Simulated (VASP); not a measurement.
Rb6As2F11 (a cell with a defect): single point with PBE+D3(BJ)

Rb6As2F11 (a cell with a defect):

```
CELL_PARAMETERS angstrom
-3.20228 5.08422 6.76917
5.63429 -1.92462 6.76917
5.52987 7.00884 0.00000
ATOMIC_POSITIONS crystal
Rb 0.24133 0.25860 0.70130
Rb 0.21467 0.79015 0.30883
Rb 0.67894 0.26933 0.21607
Rb 0.72614 0.77963 0.28368
Rb 0.84010 0.13484 0.65318
Rb 0.23491 0.79236 0.74842
As 0.99115 0.97729 0.03658
As 0.52449 0.49762 0.53637
F 0.00176 0.75473 0.00124
F 0.52705 0.72237 0.53848
F 0.72429 0.04491 0.00617
F 0.74951 0.46290 0.43306
F 0.12711 0.07263 0.59085
F 0.53994 0.47546 0.75748
F 0.57791 0.22888 0.53409
F 0.04551 0.14864 0.09919
F 0.27649 0.56233 0.58521
F 0.20265 0.92754 0.02504
F 0.48347 0.62080 0.29321
```

| Quantity | Value |
| --- | --- |
| Program | VASP 6.6.1 |
| Task | single point |
| Functional | PBE |
| Dispersion | D3(BJ) |
| Potentials or basis | VASP PAW PBE potentials, release 64 (Rb_sv, As, F) |
| Cutoff | 520 eV |
| k mesh | 1 × 1 × 1 |
| Occupations | fermi-dirac, width 0.05 eV |
| Spin | no spin polarisation |

- Pressure: -0.7 GPa
- Largest force: 1.453 eV/Å
- Band gap on the k mesh: none (metal or under the smearing width)
- Dispersion energy per atom: -0.076 eV

Forces in eV/Å, atoms in the order of the input:
```
Rb  -0.070  0.249  0.108
Rb   0.121  0.570  0.009
Rb   0.045 -0.232  0.187
Rb  -0.402 -0.420 -0.132
Rb   0.669 -0.152 -0.397
Rb  -0.265  0.285  0.135
As   0.295 -0.616 -0.414
As   0.733 -0.025  1.110
F    0.428  0.064  0.293
F   -0.369  0.268 -0.699
F    0.095  0.571  0.417
F    0.492  0.062 -0.043
F   -0.346  0.218  0.069
F   -0.738 -0.683 -0.160
F    0.217 -0.309 -0.240
F    0.982 -0.617 -0.140
F   -0.015  0.019 -0.194
F   -1.422  0.242  0.175
F   -0.453  0.505 -0.083
```

Stress tensor (GPa, compression positive):
```
-0.74 -0.32 -0.40
-0.32 -0.89  0.16
-0.40  0.16 -0.59
```

Levels at points of the mesh, in eV from the Fermi level:
```
           k point  band 67  band 68  band 69  band 70  band 71  band 72  band 73  band 74
(0.00, 0.00, 0.00)    -2.52    -2.46    -1.96    -1.58     0.00     2.39     3.11     3.20
```

Wall time 6.4 min on 1 thread of Intel(R) Xeon(R) Platinum 8559C (Emerald Rapids), with other jobs on the host, peak memory 0.7 GiB.

Caveat: an odd number of electrons without spin polarisation forces a metal; a magnetic or distorted state may lie lower.
